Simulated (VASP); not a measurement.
A run of VASP 6.6.1 is set up as follows.

The input INCAR:

```
SYSTEM = RuRh
PREC = Accurate
ENCUT = 520
EDIFF = 1E-6
ISMEAR = -1
SIGMA = 0.05
LREAL = .FALSE.
LASPH = .TRUE.
NELM = 100
ALGO = Normal
ISIF = 2
LWAVE = .FALSE.
LCHARG = .FALSE.
GGA = PS
NBANDS = 22
```

File KPOINTS:

```
regular mesh
0
G
  13 13 7
  0 0 0
```

The input POSCAR:

```
RuRh
1.0
    2.7094150211      0.0000000000      0.0000000000
   -1.3547075106      2.3464222377      0.0000000000
    0.0000000000      0.0000000000      4.2983681000
Ru Rh
1 1
Direct
    0.0000000000      0.0000000000      0.5000000000
    0.6666666667      0.3333333333      0.0000000000
```

Potentials or basis: VASP PAW PBE potentials, release 64 (Ru_pv, Rh_pv).

Launch:

```bash
$ cat potpaw_PBE.64/Ru_pv/POTCAR potpaw_PBE.64/Rh_pv/POTCAR > POTCAR
$ mpirun -np 1 vasp_std > vasp.out
```

Predict the band gap on the k mesh.

zero (an odd number of electrons rules out a gap without spin polarisation).

What does it give for the pressure?

-5.8 GPa.

Stress tensor (GPa, compression positive):
```
-5.84  0.00  0.00
 0.00 -5.84  0.00
 0.00  0.00 -5.62
```

Caveat: the cell stands under tension; the PAW data sets were made with another functional, which shifts forces and pressure a little.

Run time: the PBEsol single point behind this (2 atoms in its input) needed 52 s of wall time on one MPI rank of Intel Xeon 8259CL. The host was shared, so the time is rough.
